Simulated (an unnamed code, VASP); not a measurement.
**Cross-check of Al2O3 (Corundum) between VASP and the unnamed code**

One calculation is typed for both programs; each brings its own data sets. How far apart do they land? The structure shown comes from an earlier run, which isn't shown and may have moved the atoms alone.

Main program and level: unnamed code; plane waves, with VASP 6.6.1 beside it; PBE with D3(BJ).

## (1) Set-up

Symmetry: R-3c, No. 167, trigonal system. The conventional cell has a = 4.779 Å, b = 4.779 Å, c = 13.036 Å, α = 90.00°, β = 90.00°, γ = 120.00°. Nearest to Al lie 6 O at 1.86 to 1.98 Å. Nearest to O lie 4 Al at 1.86 to 1.98 Å. Farther neighbours and most contacts between anions are not listed.

## (2) the unnamed code: elastic constants, PBE with D3(BJ)

The unnamed code runs on its PAW soft_1 files.

Elastic constants are differences of stresses under small strains, so they test the stress and the mesh.

The input, input.yaml:

```yaml
crystal:
  lattice:
    - [2.3894828222, 1.3795685506, 4.3451897712]
    - [-2.3894828222, 1.3795685506, 4.3451897712]
    - [0.0, -2.7591371013, 4.3451897712]
  atoms:
    - { symbol: Al, position: [0.3520740175, 0.3520740175, 0.3520740175] }
    - { symbol: Al, position: [0.1479259825, 0.1479259825, 0.1479259825] }
    - { symbol: Al, position: [0.6479259825, 0.6479259825, 0.6479259825] }
    - { symbol: Al, position: [0.8520740175, 0.8520740175, 0.8520740175] }
    - { symbol: O, position: [0.5563856014, 0.9436143986, 0.25] }
    - { symbol: O, position: [0.25, 0.5563856014, 0.9436143986] }
    - { symbol: O, position: [0.9436143986, 0.25, 0.5563856014] }
    - { symbol: O, position: [0.4436143986, 0.0563856014, 0.75] }
    - { symbol: O, position: [0.75, 0.4436143986, 0.0563856014] }
    - { symbol: O, position: [0.0563856014, 0.75, 0.4436143986] }
kpoints:
  mp_grid: { grid: [6, 6, 6] }
hamiltonian:
  xc: pbe
  dispersion: d3bj
  pseudopotentials: { kind: paw, paw: { folder: soft_1 } }
scf:
  occupations: { method: fixed }
output:
  forces: true
  stress: true
  eigenvalues: true
elastic:
  mode: relaxed_ion
  stencil: two_point
```

On the command line:

```sh
> dft run input.yaml --threads 4 --pin off --max-ram 8192MiB --backend cpu --events-out ev --progress --plain --runs-dir out
```

Numbers of over 12 decimals in the logs are rounded to 6 here.

The program printed:

```text
Engine: dft, x86_64-unknown-linux-gnu
Pseudopotentials: kind: paw
Pseudopotential: Al, paw, valence charge 3, recommended cutoff 420 eV (normal), soft_1/Al.paw
Pseudopotential: O, paw, valence charge 6, recommended cutoff 420 eV (normal), soft_1/O.paw
Functional definition: PBE
  parameter kappa = 0.804
  parameter beta = 0.066725
  exchange = pbe_x(kappa = kappa, mu = beta*pi^2/3)
  correlation = pbe_c(beta = beta)
Crystal: 10 atoms, lattice volume = 85.942 Å³
Basis set: ecut = 420 eV, 1665 PW (Γ), exchange–correlation on 72×72×72 points (8 copies of the dense FFT grid, shifted against one another)
Bands: 34, of which v1, the nominal top of the filled ones, is band 24 counted from 1 (23 counted from 0)
Symmetry: 12 space group operations
Space group: R-3c (ITA 167), of the structure as read, at distance tolerance 4.4e-5 Å
k-points: 32 of 216
Non-local potential: Al, projectors of the file, l = 0: 2, l = 1: 2, l = 2: 1
Non-local potential: O, projectors of the file, l = 0: 2, l = 1: 2, l = 2: 1
PAW form: soft (Blöchl's): semilocal exchange-correlation on the pseudo side does not see the compensation charge
PAW one-centre angular grid: Al, 110 points (default); XC on 64 Gauss nodes
PAW one-centre angular grid: O, 110 points (default); XC on 64 Gauss nodes
Initial density: superposition of atomic densities (chi_scale 0.1, normalization cell, long waves kept (reshape's long-wave potential 0.00 eV rms))
Initial wavefunctions: pseudopotential atomic-orbital guess
Functional: x = pbe(κ = 0.804, μ = 0.219515), c = pbe(β = 0.066725)
SCF iter   1: F=—  HF=-5575.601996 eV  |F-HF|=—  |Δ(HF+E_count)|=         —  Δρ=1.30e-1  dr2=1.36e1  ethr=3.10e-3  ⟨swp⟩=5.1  Hψ=4090  notcnv=0  defer=224
preconditioner: auto → Resta (q_TF=auto, 2.476 Å⁻¹)  ε∞=3.3  [insulator: Δε(μ)=7.083 eV  Ē_g=18.384 eV  n_scr=20 (ndim 8)  ℏωp=27.8 eV  f_vac=0.000  ε∞_Penn≈3.3]
SCF iter   2: F=—  HF=-5572.067712 eV  |F-HF|=—  |Δ(HF+E_count)|=    3.53e0  Δρ=4.28e-2  dr2=7.67e-1  ethr=3.10e-3  ⟨swp⟩=2.8  Hψ=2337  notcnv=0  defer=231
SCF iter   3: F=—  HF=-5571.976981 eV  |F-HF|=—  |Δ(HF+E_count)|=   9.07e-2  Δρ=2.20e-2  dr2=2.35e-1  ethr=1.60e-3  ⟨swp⟩=1.9  Hψ=1013  notcnv=0  defer=250
SCF iter   4: F=—  HF=-5571.975149 eV  |F-HF|=—  |Δ(HF+E_count)|=   1.83e-3  Δρ=1.47e-3  dr2=9.60e-4  ethr=4.90e-4  ⟨swp⟩=3.0  Hψ=1779  notcnv=0  defer=254
SCF iter   5: F=—  HF=-5571.976603 eV  |F-HF|=—  |Δ(HF+E_count)|=   1.45e-3  Δρ=1.99e-4  dr2=4.10e-5  ethr=2.00e-6  ⟨swp⟩=2.0  Hψ=1691  notcnv=0  defer=256
SCF iter   6: F=—  HF=-5571.976653 eV  |F-HF|=—  |Δ(HF+E_count)|=   4.93e-5  Δρ=4.93e-5  dr2=2.31e-6  ethr=8.54e-8  ⟨swp⟩=2.0  Hψ=1723  notcnv=0  defer=245
SCF iter   7: F=—  HF=-5571.976654 eV  |F-HF|=—  |Δ(HF+E_count)|=   1.72e-6  Δρ=5.68e-6  dr2=1.82e-8  ethr=4.82e-9  ⟨swp⟩=2.0  Hψ=1827  notcnv=0  defer=164
SCF iter   8: F=—  HF=-5571.976654 eV  |F-HF|=—  |Δ(HF+E_count)|=   2.10e-8  Δρ=9.92e-7  dr2=7.38e-10  ethr=3.78e-11  ⟨swp⟩=2.2  Hψ=1653  notcnv=0  defer=164
SCF iter   9: F=—  HF=-5571.976654 eV  |F-HF|=—  |Δ(HF+E_count)|=  6.21e-10  Δρ=1.56e-7  dr2=1.62e-11  ethr=1.54e-12  ⟨swp⟩=2.5  Hψ=1729  notcnv=0  defer=164
SCF iter  10: F=—  HF=-5571.976654 eV  |F-HF|=—  |Δ(HF+E_count)|=  1.18e-11  Δρ=2.73e-8  dr2=4.21e-13  ethr=3.38e-14 (applied; sched 1.00e-12)  ⟨swp⟩=2.2  Hψ=1594  notcnv=0  defer=164
[...]
SCF 1 converged in 12 iterations: F = -5571.976654 eV  dr2 = 7.48e-15
  greatest PAW one-centre occupation: 0.858 electrons in one spin orbital (limit 2), on the O atom at site 8 (counted from 0), in its partial waves of l = 0
relax step   1: F+E_penalty+E_count = -5571.97665439 eV  Δ(F+E_penalty+E_count) = +0.000e0 eV  max|allowed force component| = 4.455e-4 eV/Å  Δτ_max = 0.0000 Å  (12 SCF iters, accepted)
Initial density: handed on by an earlier stage of this run
Initial wavefunctions: pseudopotential atomic-orbital guess (no wavefunctions were taken with the density)
[...]
preconditioner: auto → Resta (q_TF=auto, 2.476 Å⁻¹)  ε∞=3.5  [insulator: Δε(μ)=6.085 eV  Ē_g=17.495 eV  n_scr=20 (ndim 8)  ℏωp=27.8 eV  f_vac=0.000  ε∞_Penn≈3.5]
[...]
SCF 36 converged in 7 iterations: F = -5571.976486 eV  dr2 = 1.16e-14
relax step   4: F+E_penalty+E_count = -5571.97648562 eV  Δ(F+E_penalty+E_count) = -3.189e-8 eV  max|allowed force component| = 2.371e-5 eV/Å  Δτ_max = 0.0000 Å  (7 SCF iters, accepted)
iter 1 solved again at ethr=1.00e-12 eV; its pass at ethr=3.10e-3 eV (dr2=9.42e-11 eV) is discarded
SCF iter   1: F=—  HF=-5571.976492 eV  |F-HF|=—  |Δ(HF+E_count)|=         —  Δρ=4.16e-7  dr2=1.16e-10  ethr=1.00e-12  ⟨swp⟩=2.2  Hψ=8911  notcnv=0  defer=282
SCF iter   2: F=—  HF=-5571.976486 eV  |F-HF|=—  |Δ(HF+E_count)|=   6.22e-6  Δρ=2.65e-7  dr2=4.24e-11  ethr=2.42e-13 (applied; sched 1.00e-12)  ⟨swp⟩=3.5  Hψ=4491  notcnv=0  defer=282
SCF iter   3: F=—  HF=-5571.976486 eV  |F-HF|=—  |Δ(HF+E_count)|=  4.55e-12  Δρ=1.41e-7  dr2=1.25e-11  ethr=8.84e-14 (applied; sched 1.00e-12)  ⟨swp⟩=2.0  Hψ=3254  notcnv=0  defer=282
[...]
SCF 37 converged in 9 iterations: F = -5571.976486 eV  dr2 = 3.46e-14
SCF converged after 9 iterations
Free energy (F): -5571.976654 eV
Harris-Foulkes:  -5571.976654 eV  (|F-HF|=1.82e-12)
Internal energy: -5571.976654 eV  (E = F + TS)
E sigma→0 (E₀):  -5571.976654 eV
Fermi energy:    7.570168 eV
--- Per-component energies (eV) ---
  E_band       = 60.004854
  E_kinetic    = 1140.368564
  E_local      = -1973.024803  (includes V_loc(G=0)·N_el)
  E_nonlocal   = 350.973807
  E_hartree    = 750.652693
  E_xc         = -591.918162
  E_vxc        = -680.682039  (∫ρ·V_xc dr)
  E_paw        = -2857.908017  (= ΣΔE_a)
  E_vpaw       = -278.940826  (= ΣTr[D̂ρ^β])
  E_aug_tail   = 0.004764  (compensation charges beyond the density's cutoff)
  E_ewald      = -2388.783700
  E_disp       = -2.341800  (pairwise vdW)
  E_smearing   = -0.000000  (= −TS)
  E_closure    = -0.000000  (closes the sum)
  Σ components = -5571.976654   (vs F -5571.976654, Δ=0.00e0)
--- Forces (eV/Å), atoms counted from 1 ---
  atom   1  Al    -0.00000000     0.00000000    -0.00000262
  atom   2  Al    -0.00000000    -0.00000000     0.00000262
  atom   3  Al     0.00000000    -0.00000000     0.00000262
  atom   4  Al     0.00000000     0.00000000    -0.00000262
  atom   5  O      0.00000329     0.00000000    -0.00000000
  atom   6  O     -0.00000164     0.00000285     0.00000000
  atom   7  O     -0.00000164    -0.00000285    -0.00000000
  atom   8  O     -0.00000329     0.00000000     0.00000000
  atom   9  O      0.00000164    -0.00000285    -0.00000000
  atom  10  O      0.00000164     0.00000285     0.00000000
  max |Σ_I F_I| component: 5.20e-18 eV/Å
--- Stress (GPa, compression-positive) ---
        0.002306       0.000000       0.000000
        0.000000       0.002306      -0.000000
        0.000000      -0.000000       0.002575
  P = ⅓ Tr σ = 0.0024 GPa (0.024 kbar)
--- Band table (eV; the first three rows and the last of 32) ---
  k-point 0: bands = [... 20 lower, 7.0838, 7.5266, 7.5266, 7.5702, 13.6549, 16.6421, 18.2049, 19.0315, ... 6 higher]
  k-point 1: bands = [... 20 lower, 6.8983, 7.2288, 7.4886, 7.5215, 14.2865, 17.1434, 17.7868, 18.6967, ... 6 higher]
  k-point 2: bands = [... 20 lower, 6.7389, 7.0313, 7.3455, 7.3897, 15.6016, 17.2908, 17.6451, 17.9824, ... 6 higher]
  k-point 31: bands = [... 20 lower, 7.1952, 7.1952, 7.1952, 7.1952, 16.1312, 16.1312, 18.6050, 18.6050, ... 6 higher]
--- Elastic constants: 3 strain directions × 2 members + reference (group order 12) ---
  dense FFT box of the reference and of every strained cell: 36×36×36
  strains applied: 11, 33, 23; error gains: componentwise 1.00 (the most a stress slope's error grows in a printed constant), spectral 1.41 (1 for all six strains in a standard setting)
  pairwise dispersion correction: d3bj (s6 = 1.0, s8 = 0.7875, a1 = 0.4289, a2_bohr = 4.4407), with the weights of each atom's references fixed at the reference crystal's, and the forces and stress that the weights' published response gives there kept as a pressure on the atom's counted neighbours (hamiltonian.dispersion)
  reference relaxed by the batch: 4 steps; max|allowed force component| 4.45e-4 eV/Å at the deck's positions, 3.36e-6 at the last accepted step, 3.29e-6 by the solve of record
  largest displacement 2.6e-5 Å; the constants are those of the deck's cell at these positions:
  atoms:
    - { symbol: Al, position: [0.352076, 0.352076, 0.352076] }
    - { symbol: Al, position: [0.147924, 0.147924, 0.147924] }
    - { symbol: Al, position: [0.647924, 0.647924, 0.647924] }
    - { symbol: Al, position: [0.852076, 0.852076, 0.852076] }
    - { symbol: O, position: [0.556386, 0.943614, 0.250000] }
    - { symbol: O, position: [0.25, 0.556386, 0.943614] }
    - { symbol: O, position: [0.943614, 0.250000, 0.556386] }
    - { symbol: O, position: [0.443614, 0.056386, 0.75] }
    - { symbol: O, position: [0.75, 0.443614, 0.056386] }
    - { symbol: O, position: [0.056386, 0.75, 0.443614] }
  C = ∂σ_k/∂η_j (tension-positive GPa; Voigt order 11 22 33 23 13 12):
       464.353    153.004    112.780     19.408      0.000      0.000
       153.004    464.353    112.780    -19.408      0.000      0.000
       112.819    112.819    465.641     -0.000      0.000      0.000
        19.375    -19.375     -0.000    139.910      0.000      0.000
        -0.000      0.000      0.000      0.000    139.910     19.375
         0.000     -0.000      0.000      0.000     19.408    155.675
  reference stress σ⁰ (GPa):     -0.002     -0.002     -0.003      0.000     -0.000     -0.000
  C* (energy form; C + prestress term) asymmetry max|C*_kj − C*_jk| = 3.822e-2 GPa — a small one proves nothing (zero by symmetry where the batch's group is 432, −43m or m−3m); a large one is finite-difference/SCF noise where every solve meets its electron count
  moduli (Voigt/Reuss/Hill, GPa): K = 239.06/238.75/238.91   G = 154.82/151.09/152.95   E = 378.15   ν = 0.236
  mechanically stable: yes (min eigenvalue of sym C = 126.86 GPa)
  strain η (Voigt 11):  stress-route row diagonal C_11 = 464.35 GPa, energy-path curvature d²(F+E_count+ΔE)/dδ²/Ω₀ = 464.46 GPa
         δ    σ_11 (GPa)             F (eV)   n_scf  n_hpsi   n_pw
    -2.000e-3      -0.9349       -5571.9761138       9   34945   1691   relax 6 steps, max|allowed force component| 1.78e-5 eV/Å
     2.000e-3       0.9226       -5571.9760904       8   33451   1695   relax 5 steps, max|allowed force component| 2.59e-6 eV/Å
  strain η (Voigt 33):  stress-route row diagonal C_33 = 465.64 GPa, energy-path curvature d²(F+E_count+ΔE)/dδ²/Ω₀ = 466.17 GPa
         δ    σ_33 (GPa)             F (eV)   n_scf  n_hpsi   n_pw
    -2.000e-3      -0.9366       -5571.9760806       9   16244   1689   relax 3 steps, max|allowed force component| 5.72e-7 eV/Å
     2.000e-3       0.9260       -5571.9761699       9   16232   1697   relax 3 steps, max|allowed force component| 3.88e-7 eV/Å
  strain η (Voigt 23):  stress-route row diagonal C_44 = 139.91 GPa, energy-path curvature d²(F+E_count+ΔE)/dδ²/Ω₀ = 140.23 GPa
         δ    σ_23 (GPa)             F (eV)   n_scf  n_hpsi   n_pw
    -2.000e-3      -0.2799       -5571.9764639       8   31776   1693   relax 5 steps, max|allowed force component| 2.57e-5 eV/Å
     2.000e-3       0.2797       -5571.9764856       9   34796   1693   relax 4 steps, max|allowed force component| 2.37e-5 eV/Å
```

It took 3.6 min on 4 threads of AMD EPYC (Zen 3), shared host; peak memory 0.54 GiB.

Reading the cycles: dr2 is the Hartree energy of the density residual (eV), the measure of convergence; HF is the Harris–Foulkes estimate of the energy, which meets the free energy F at convergence.

(Part 1 of 2 ends here.)

[Lines on the potential files, build, host, timing and source positions are cut from VASP's logs without a mark.]

[Logs are printed without paths, hosts, clocks, repeated set-up lines and the standing remarks that a program may print on its own settings, such as how far it seeks lower states.]

[Hosts, paths, dates, database ids (printed as entryN), source tags and the programs' standing remarks are cut or masked in the printed files.]

[VASP runs that did not converge can be left out without a line of their own.]
